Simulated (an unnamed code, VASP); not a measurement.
# ZrO2: VASP beside the unnamed code

One calculation is typed for both programs; each brings its own data sets and cutoff. How far apart do they land? The cell is taken from a series of VASP runs on this material, whose earlier steps may have relaxed, scaled or displaced it; both programs get it as it stands.

Program: the unnamed code. Level of theory: plane waves, with VASP 6.6.1 beside it; relaxation of cell and atoms at LDA and zone-centre phonons at LDA. Results are calculated unless marked as measured.

## 1. Starting point

The structure is cubic, space group Fm-3m (No. 225). Conventional cell: a = 5.030 Å, b = 5.030 Å, c = 5.030 Å, α = 90.00°, β = 90.00°, γ = 90.00°. Zr has 8 O at 2.18 Å nearest. Nearest to O lie 4 Zr at 2.18 Å. Farther neighbours and most contacts between anions are not listed.

## 2. The unnamed code: relaxation of cell and atoms, LDA

The unnamed code runs on its default PAW (the set named soft_2) files.

The relaxed volume is the usual yardstick between codes: its relative difference is about their pressure difference at one cell divided by the bulk modulus.

File input.yaml:

```yaml
crystal:
  lattice:
    - [0.0, 2.5150224499, 2.5150224499]
    - [2.5150224499, 0.0, 2.5150224499]
    - [2.5150224499, 2.5150224499, 0.0]
  atoms:
    - { symbol: Zr, position: [0.0, 0.0, 0.0] }
    - { symbol: O, position: [0.75, 0.75, 0.75] }
    - { symbol: O, position: [0.25, 0.25, 0.25] }
hamiltonian:
  xc: lda
  pseudopotentials: { kind: paw }
kpoints:
  mp_grid: { grid: [8, 8, 8] }
scf:
  occupations: { method: gaussian, width: 0.03 }
relax:
  f_tol: 0.01
  max_steps: 60
  cell: { stress_tol: 0.05 }
output:
  forces: true
  stress: true
```

On the command line:

```console
$ dft run input.yaml --threads 4 --pin off --max-ram 9216MiB --backend cpu --events-out ev --progress --plain --runs-dir out
```

Numbers of over 12 decimals in the logs are rounded to 6 here.

The program printed:

```text
Engine: dft, aarch64-unknown-linux-gnu
Pseudopotentials: kind: paw
Pseudopotential: Zr, paw, valence charge 12, recommended cutoff 420 eV (normal), Zr.paw
Pseudopotential: O, paw, valence charge 6, recommended cutoff 420 eV (normal), O.paw
Functional definition: SPW92
  exchange = slater_x
  correlation = pw_c
Crystal: 3 atoms, lattice volume = 31.817 Å³
Basis set: ecut = 420 eV, 609 PW (Γ)
Bands: 16, of which v1, the nominal top of the filled ones, is band 12 counted from 1 (11 counted from 0)
Symmetry: 48 space group operations
Space group: Fm-3m (ITA 225), of the structure as read, at distance tolerance 3.2e-5 Å
k-points: 29 of 512
Non-local potential: Zr, projectors of the file, l = 0: 3, l = 1: 2, l = 2: 2, l = 3: 2
Non-local potential: O, projectors of the file, l = 0: 2, l = 1: 2, l = 2: 1
PAW form: soft (Blöchl's): semilocal exchange-correlation on the pseudo side does not see the compensation charge
PAW frozen core: Zr, regenerated for the run's functional, and the local potential with it (the file was generated under x = pbe(κ = 0.804, μ = 0.219515), c = pbe(β = 0.066725))
PAW frozen core: O, regenerated for the run's functional, and the local potential with it (the file was generated under x = pbe(κ = 0.804, μ = 0.219515), c = pbe(β = 0.066725))
PAW one-centre angular grid: Zr, 590 points (default); XC on 64 Gauss nodes
PAW one-centre angular grid: O, 110 points (default); XC on 64 Gauss nodes
Initial density: superposition of atomic densities (neutral atoms: chi_scale 0, normalization atom), corrected by the library's trained network
Initial wavefunctions: pseudopotential atomic-orbital guess
Functional: x = slater, c = lda
SCF iter   1: F=—  HF=-5193.570169 eV  |F-HF|=—  |Δ(HF+E_count)|=         —  Δρ=1.68e-2  dr2=7.80e-2  ethr=1.77e-3  ⟨swp⟩=5.9  Hψ=2233  notcnv=0
preconditioner: auto → none  [insulator: Δε(μ)=3.118 eV  Ē_g=17.300 eV  σ=0.030 eV  W_gap=1.00  n_scr=14 (ndim 8)  ℏωp=30.9 eV  f_vac=0.020  D(μ)=0.00/eV (n_scr^D=0)  ε∞_Penn≈4.2]
SCF iter   2: F=—  HF=-5193.560965 eV  |F-HF|=—  |Δ(HF+E_count)|=   9.20e-3  Δρ=1.25e-2  dr2=3.80e-2  ethr=3.25e-4  ⟨swp⟩=2.0  Hψ=1024  notcnv=0
SCF iter   3: F=—  HF=-5193.550680 eV  |F-HF|=—  |Δ(HF+E_count)|=   1.03e-2  Δρ=2.42e-3  dr2=7.73e-4  ethr=1.59e-4  ⟨swp⟩=2.0  Hψ=759  notcnv=0
SCF iter   4: F=—  HF=-5193.550465 eV  |F-HF|=—  |Δ(HF+E_count)|=   2.15e-4  Δρ=3.45e-4  dr2=1.37e-5  ethr=3.22e-6  ⟨swp⟩=2.8  Hψ=820  notcnv=0
SCF iter   5: F=—  HF=-5193.550462 eV  |F-HF|=—  |Δ(HF+E_count)|=   2.40e-6  Δρ=2.49e-5  dr2=1.31e-7  ethr=5.71e-8  ⟨swp⟩=2.7  Hψ=739  notcnv=0
SCF iter   6: F=-5193.550462 eV  HF=-5193.550462 eV  |F-HF|=6.05e-9  |Δ(HF+E_count)|=   2.45e-8  Δρ=5.88e-6  dr2=8.38e-9  ethr=4.17e-10  ⟨swp⟩=4.0  Hψ=1518  notcnv=0
SCF 1 converged in 6 iterations: F = -5193.550462 eV  dr2 = 8.38e-9
  greatest PAW one-centre occupation: 0.997 electrons in one spin orbital (limit 2), on the Zr atom at site 0 (counted from 0), in its partial waves of l = 0
relax step   1: F+E_penalty+E_count = -5193.55046228 eV  Δ(F+E_penalty+E_count) = +0.000e0 eV  max|allowed force component| = 2.698e-18 eV/Å  Δτ_max = 0.0000 Å  P = -0.622 GPa  Ω = 31.817 Å³  (6 SCF iters, dr2 threshold 1.00e-7 eV, accepted)
[...]
relax step   2: F+E_penalty+E_count = -5193.55110370 eV  Δ(F+E_penalty+E_count) = -6.414e-4 eV  max|allowed force component| = 1.291e-17 eV/Å  Δτ_max = 0.0000 Å  P = +0.105 GPa  Ω = 31.734 Å³  energy of the carried Pulay correction = +5.077e-4 eV  (4 SCF iters, dr2 threshold 3.00e-7 eV, accepted)
[...]
relax step   3: F+E_penalty+E_count = -5193.55103427 eV  Δ(F+E_penalty+E_count) = +6.943e-5 eV  max|allowed force component| = 1.446e-17 eV/Å  Δτ_max = 0.0000 Å  P = +0.001 GPa  Ω = 31.746 Å³  energy of the carried Pulay correction = +4.343e-4 eV  (3 SCF iters, dr2 threshold 2.77e-8 eV, accepted)
[...]
relax step   4: F+E_penalty+E_count = -5193.55035514 eV  Δ(F+E_penalty+E_count) = +6.791e-4 eV  max|allowed force component| = 1.311e-17 eV/Å  Δτ_max = 0.0000 Å  P = -0.022 GPa  Ω = 31.746 Å³  stress off target by 2.19e-2 GPa  SCF on the basis re-selected at this cell (its energy is not comparable with the rows above)  (6 SCF iters)
basis re-selected at this cell: Δ(F+E_penalty+E_count) = +6.791e-4 eV, ΔP = -0.023 GPa vs the last step (what re-selecting the basis moved, of the pressure what is left beyond the Pulay correction that the steps carried, after the strain that the cell walked since its last selection, with what the two solves' SCF thresholds leave and, on support functions, any second-order correction that the steps lacked; it is no m [...]
SCF converged after 6 iterations
Free energy (F): -5193.550355 eV
Harris-Foulkes:  -5193.550355 eV  (|F-HF|=0.00e0)
Internal energy: -5193.550355 eV  (E = F + TS)
E sigma→0 (E₀):  -5193.550355 eV
Fermi energy:    14.085424 eV
--- Per-component energies (eV) ---
  E_band       = -52.807509
  E_kinetic    = 688.456885
  E_local      = -1114.173862  (includes V_loc(G=0)·N_el)
  E_nonlocal   = 179.283963
  E_hartree    = 365.342339
  E_xc         = -308.818563
  E_vxc        = -381.420592  (∫ρ·V_xc dr)
  E_paw        = -3142.415861  (= ΣΔE_a)
  E_vpaw       = -155.643681  (= ΣTr[D̂ρ^β])
  E_aug_tail   = 0.005093  (compensation charges beyond the density's cutoff)
  E_ewald      = -1861.794593
  E_core_change = 0.564244  (= ΣΔE_core)
  E_smearing   = -0.000000  (= −TS)
  E_closure    = -0.000000  (closes the sum)
  Σ components = -5193.550355   (vs F -5193.550355, Δ=0.00e0)
--- Forces (eV/Å), atoms counted from 1 ---
  atom   1  Zr    -0.00000000    -0.00000000    -0.00000000
  atom   2  O      0.00000000    -0.00000000     0.00000000
  atom   3  O     -0.00000000     0.00000000    -0.00000000
  max |Σ_I F_I| component: 4.63e-18 eV/Å
--- Stress (GPa, compression-positive) ---
       -0.021913      -0.000000      -0.000000
       -0.000000      -0.021913      -0.000000
       -0.000000      -0.000000      -0.021913
  P = ⅓ Tr σ = -0.0219 GPa (-0.219 kbar)
--- Relaxed structure (3 steps of the walk, 3 accepted, 1 SCFs on fresh bases) ---
  F+E_penalty+E_count = -5193.55035514 eV   max|allowed force component| = 1.311e-17 eV/Å   (the final SCF, on the basis selected at the relaxed cell)
  cell:  # Å, volume = 31.7459 Å³
    - [0, 2.513156, 2.513156]
    - [2.513156, 0, 2.513156]
    - [2.513156, 2.513156, 0]
  atoms:
    - { symbol: Zr, position: [0, 0, 0] }
    - { symbol: O, position: [0.750000, 0.750000, 0.750000] }
    - { symbol: O, position: [0.250000, 0.250000, 0.250000] }
```

Wall time 1.6 s (4 threads of Arm Neoverse V1, shared host); peak memory 0.3 GiB; 3.9 s of CPU time.

## 3. VASP: relaxation of cell and atoms, LDA

The same cell, functional (in two slightly different forms), mesh and smearing now go to VASP, with its own data sets and cutoff.

Lines of VASP's logs that name or quote its potential files are left out.

File INCAR:

```
SYSTEM = ZrO2
PREC = Accurate
ENCUT = 560
EDIFF = 1E-07
NELM = 100
ISMEAR = 0
SIGMA = 0.03
LREAL = .FALSE.
ALGO = Normal
GGA = CA
NBANDS = 18
LASPH = .TRUE.
LORBIT = 11
LWAVE = .FALSE.
LCHARG = .FALSE.
KPAR = 4
IBRION = 2
NSW = 50
ISIF = 3
EDIFFG = -0.002
```

File POSCAR:

```
ZrO2
1.0
    0.0000000000      2.5150224499      2.5150224499
    2.5150224499      0.0000000000      2.5150224499
    2.5150224499      2.5150224499      0.0000000000
Zr O
1 2
Direct
    0.0000000000      0.0000000000      0.0000000000
    0.7500000000      0.7500000000      0.7500000000
    0.2500000000      0.2500000000      0.2500000000
```

File KPOINTS:

```
Automatic mesh
0
Gamma
8 8 8
0 0 0
```

The projector-augmented-wave data sets are Zr_sv and O (LDA family, release 64).

On the command line:

```console
$ mpirun -np 4 vasp_std
```

The program printed:

```text
[banner, memory and clock lines left out]
running    4 mpi-ranks, on    1 nodes
 distrk:  each k-point on    1 cores,    4 groups
 distr:  one band on    1 cores,    1 groups

 POSCAR found type information on POSCAR ZrO
 POSCAR found :  2 types and       3 ions
 LDA part: xc-table for (Slater(with rela. corr.)+CA(PZ))
 , standard interpolation
 POSCAR, INCAR and KPOINTS ok, starting setup
 FFT: planning ... GRIDC
 FFT: planning ... GRID_SOFT
 FFT: planning ... GRID
 WAVECAR not read
 entering main loop
       N       E                     dE             d eps       ncg     rms          rms(c)
DAV:   1     0.191425557256E+03    0.19143E+03   -0.15204E+04  1044   0.145E+03
DAV:   2    -0.280818721692E+02   -0.21951E+03   -0.21380E+03  1258   0.370E+02
DAV:   3    -0.371900733563E+02   -0.91082E+01   -0.90719E+01  1394   0.735E+01
DAV:   4    -0.374902640476E+02   -0.30019E+00   -0.29996E+00  1430   0.105E+01
DAV:   5    -0.374972571934E+02   -0.69931E-02   -0.69930E-02  1308   0.137E+00    0.264E+01
DAV:   6    -0.315278373364E+02    0.59694E+01   -0.24660E+01  1090   0.412E+01    0.971E+00
DAV:   7    -0.314339330583E+02    0.93904E-01   -0.13227E+00  1404   0.841E+00    0.758E+00
DAV:   8    -0.313731762704E+02    0.60757E-01   -0.23512E-01  1084   0.452E+00    0.109E+00
DAV:   9    -0.313687899101E+02    0.43864E-02   -0.29266E-02  1224   0.129E+00    0.479E-01
DAV:  10    -0.313688046955E+02   -0.14785E-04   -0.40440E-03  1108   0.647E-01    0.234E-01
DAV:  11    -0.313687446983E+02    0.59997E-04   -0.93234E-04  1064   0.300E-01    0.940E-02
DAV:  12    -0.313687091673E+02    0.35531E-04   -0.13154E-04  1120   0.102E-01    0.626E-03
DAV:  13    -0.313687092396E+02   -0.72299E-07   -0.29757E-06  1238   0.163E-02    0.457E-03
DAV:  14    -0.313687091442E+02    0.95315E-07   -0.37256E-07  1160   0.464E-03
   1 F= -.31368709E+02 E0= -.31368709E+02  d E =-.313687E+02
 curvature:   0.00 expect dE= 0.000E+00 dE for cont linesearch  0.000E+00
 trial: gam= 0.00000 g(F)=  0.257E-48 g(S)=  0.295E-04 ort = 0.000E+00 (trialstep = 0.100E+01)
 search vector abs. value=  0.295E-04
 bond charge predicted
       N       E                     dE             d eps       ncg     rms          rms(c)
DAV:   1    -0.313689109461E+02   -0.20171E-03   -0.66405E-03  1118   0.789E-01    0.172E-01
DAV:   2    -0.313687380240E+02    0.17292E-03   -0.61082E-04  1198   0.203E-01    0.655E-02
DAV:   3    -0.313687014532E+02    0.36571E-04   -0.12356E-04  1364   0.951E-02    0.130E-02
DAV:   4    -0.313687014925E+02   -0.39267E-07   -0.18551E-05  1594   0.280E-02    0.131E-02
DAV:   5    -0.313687029809E+02   -0.14884E-05   -0.10441E-06  1560   0.661E-03    0.702E-03
DAV:   6    -0.313687040877E+02   -0.11068E-05   -0.20181E-06  1636   0.750E-03    0.734E-04
DAV:   7    -0.313687040844E+02    0.32896E-08   -0.17463E-08   554   0.106E-03
   2 F= -.31368704E+02 E0= -.31368704E+02  d E =0.505984E-05
 trial-energy change:    0.000005  1 .order    0.000007   -0.000029    0.000043
 step:   0.4416(harm=  0.4065)  dis= 0.00000  next Energy=   -31.368716 (dE=-0.666E-05)
 bond charge predicted
       N       E                     dE             d eps       ncg     rms          rms(c)
DAV:   1    -0.313687808789E+02   -0.76791E-04   -0.20606E-03  1116   0.439E-01    0.962E-02
DAV:   2    -0.313687267795E+02    0.54099E-04   -0.19031E-04  1198   0.113E-01    0.366E-02
DAV:   3    -0.313687154211E+02    0.11358E-04   -0.38574E-05  1368   0.531E-02    0.721E-03
DAV:   4    -0.313687154390E+02   -0.17853E-07   -0.57692E-06  1602   0.156E-02    0.732E-03
DAV:   5    -0.313687159021E+02   -0.46314E-06   -0.30624E-07  1204   0.368E-03    0.388E-03
DAV:   6    -0.313687162512E+02   -0.34906E-06   -0.74295E-07  1556   0.441E-03    0.529E-04
DAV:   7    -0.313687162489E+02    0.22678E-08   -0.61745E-09   532   0.592E-04
   3 F= -.31368716E+02 E0= -.31368716E+02  d E =-.710465E-05
 curvature:  -0.20 expect dE=-0.118E-07 dE for cont linesearch -0.118E-07
 trial: gam= 0.00000 g(F)=  0.234E-48 g(S)=  0.585E-07 ort =-0.131E-05 (trialstep = 0.888E+00)
 search vector abs. value=  0.586E-07
 reached required accuracy - stopping structural energy minimisation
```

OUTCAR, selected parts (step 3):

```text
ion  position               nearest neighbor table
   1  0.000  0.000  0.000-   2 2.18   2 2.18   2 2.18   2 2.18   3 2.18   3 2.18   3 2.18   3 2.18

  LATTYP: Found a face centered cubic cell.
 ALAT       =     5.0300448998

 Subroutine GETGRP returns: Found 48 space group operations
 (whereof 48 operations were pure point group operations)

The static configuration has the point symmetry O_h .

 Found     29 irreducible k-points:

   k-points           NKPTS =     29   k-points in BZ     NKDIM =     29   number of bands    NBANDS=     18

   dimension x,y,z NGX =    28 NGY =   28 NGZ =   28
   dimension x,y,z NGXF=    56 NGYF=   56 NGZF=   56

   ENCUT  =  560.0 eV  41.16 Ry    6.42 a.u.   6.86  6.86  6.86*2*pi/ulx,y,z

   NELECT =      24.0000    total number of electrons

 k-points in reciprocal lattice and weights: Automatic mesh
   0.00000000  0.00000000  0.00000000       0.002
   0.12500000  0.00000000  0.00000000       0.016
   0.25000000  0.00000000  0.00000000       0.016
   0.37500000  0.00000000  0.00000000       0.016
   0.50000000  0.00000000  0.00000000       0.008
   0.12500000  0.12500000  0.00000000       0.012
   0.25000000  0.12500000  0.00000000       0.047
   0.37500000  0.12500000  0.00000000       0.047
   0.50000000  0.12500000  0.00000000       0.047
[...]
-0.37500000  0.50000000  0.12500000       0.023
  -0.25000000  0.50000000  0.25000000       0.012

 average (electrostatic) potential at core
       1 -75.0881       2 -67.2946       3 -67.2946

 E-fermi :   7.5372

 k-point     1 :       0.0000    0.0000    0.0000
  band No.  band energies     occupation
    ...
      8       1.8539      2.00000
      9       1.8539      2.00000
     10       6.7934      2.00000
     11       6.7934      2.00000
     12       6.7934      2.00000
     13      10.6694      0.00000
     14      10.6694      0.00000
     15      13.9959      0.00000
     16      17.1684      0.00000
     17      17.1684      0.00000
    ...

 k-point     2 :       0.1250    0.0000    0.0000
  band No.  band energies     occupation
    ...
      8       2.0124      2.00000
      9       2.3116      2.00000
     10       6.4198      2.00000
     11       6.4900      2.00000
     12       6.4900      2.00000
     13      10.9901      0.00000
     14      10.9901      0.00000
     15      14.4590      0.00000
     16      16.5949      0.00000
     17      16.9169      0.00000
    ...

 k-point     3 :       0.2500    0.0000    0.0000
  band No.  band energies     occupation
    ...
      8       2.3980      2.00000
      9       3.3712      2.00000
     10       5.6764      2.00000
     11       5.9762      2.00000
     12       5.9762      2.00000
     13      11.4453      0.00000
     14      11.4453      0.00000
     15      14.3123      0.00000
     16      16.4527      0.00000
     17      16.4527      0.00000
    ...

  Total       -0.0011010     -0.0011010     -0.0011010     -0.0000000     -0.0000000      0.0000000
  in kB       -0.0554136     -0.0554136     -0.0554136     -0.0000000     -0.0000000      0.0000000
  external PRESSURE =      -0.0554136 kB  Pullay stress =       0.0000000 kB

  energy-cutoff  :      560.00
  volume of cell :       31.83
      direct lattice vectors                 reciprocal lattice vectors
     0.000000000  2.515463871  2.515463871    -0.198770495  0.198770495  0.198770495
     2.515463871  0.000000000  2.515463871     0.198770495 -0.198770495  0.198770495
     2.515463871  2.515463871  0.000000000     0.198770495  0.198770495 -0.198770495

 POSITION                                       TOTAL-FORCE (eV/Angst)
 -----------------------------------------------------------------------------------
      0.00000      0.00000      0.00000        -0.000000     -0.000000     -0.000000
      3.77320      3.77320      3.77320         0.000000      0.000000      0.000000
      1.25773      1.25773      1.25773        -0.000000     -0.000000     -0.000000
 -----------------------------------------------------------------------------------
    total drift:                                0.000000      0.000000      0.000000

  FREE ENERGIE OF THE ION-ELECTRON SYSTEM (eV)
  ---------------------------------------------------
  free  energy   TOTEN  =       -31.3687162489 eV

  energy  without entropy=      -31.3687162489  energy(sigma->0) =      -31.36871625

 reached required accuracy - stopping structural energy minimisation

 total charge
# of ion       s       p       d       tot
------------------------------------------
    1        2.179   6.063   1.373   9.615
    2        1.552   3.538   0.000   5.090
    3        1.552   3.538   0.000   5.090
--------------------------------------------------
tot          5.283  13.140   1.373  19.796

[... 3 further parts left out ...]
```

CONTCAR:

```
ZrO2
   1.00000000000000
     0.0000000000000000    2.5154638712235022    2.5154638712235022
     2.5154638712235022    0.0000000000000000    2.5154638712235022
     2.5154638712235022    2.5154638712235022    0.0000000000000000
  Zr              O
     1     2
Direct
     0.0000000000000000    0.0000000000000000    0.0000000000000000
     0.7500000000000000    0.7500000000000000    0.7500000000000000
     0.2500000000000000    0.2500000000000000    0.2500000000000000
```

## 4. Comparison

Known differences besides the potentials themselves: the two LDA forms differ slightly; both relaxations stop at a tolerance, which leaves soft axes loose, and VASP keeps its plane-wave basis; the cutoff is 420 eV in the unnamed code and 560 eV in VASP; VASP's log shows a relativistic correction to its local exchange, the unnamed code's none; the unnamed code adds a Pulay correction to the stress that steers its cell, VASP none. Total energies have different zeros and are not compared.

Both answers:

| quantity | unnamed code | VASP | difference |
| --- | --- | --- | --- |
| volume (Å³) | 31.75 | 31.83 | -0.28 % |
| edge a after relaxation, in the typed setting (Å) | 3.554 | 3.557 | -0.09 % |

The walks stopped with -0.02 GPa left in the unnamed code and -0.01 GPa in VASP; each walk ends within a tolerance, so the volume difference is uncertain by about these residues over the bulk modulus, most in soft cells.

(Continued in part 2 of 2.)

[Lines on the potential files, build, host, timing and source positions are cut from VASP's logs without a mark.]

[Logs are printed without paths, hosts, clocks, repeated set-up lines and the standing remarks that a program may print on its own settings, such as how far it seeks lower states.]

[Hosts, paths, dates, database ids (printed as entryN), source tags and the programs' standing remarks are cut or masked in the printed files.]
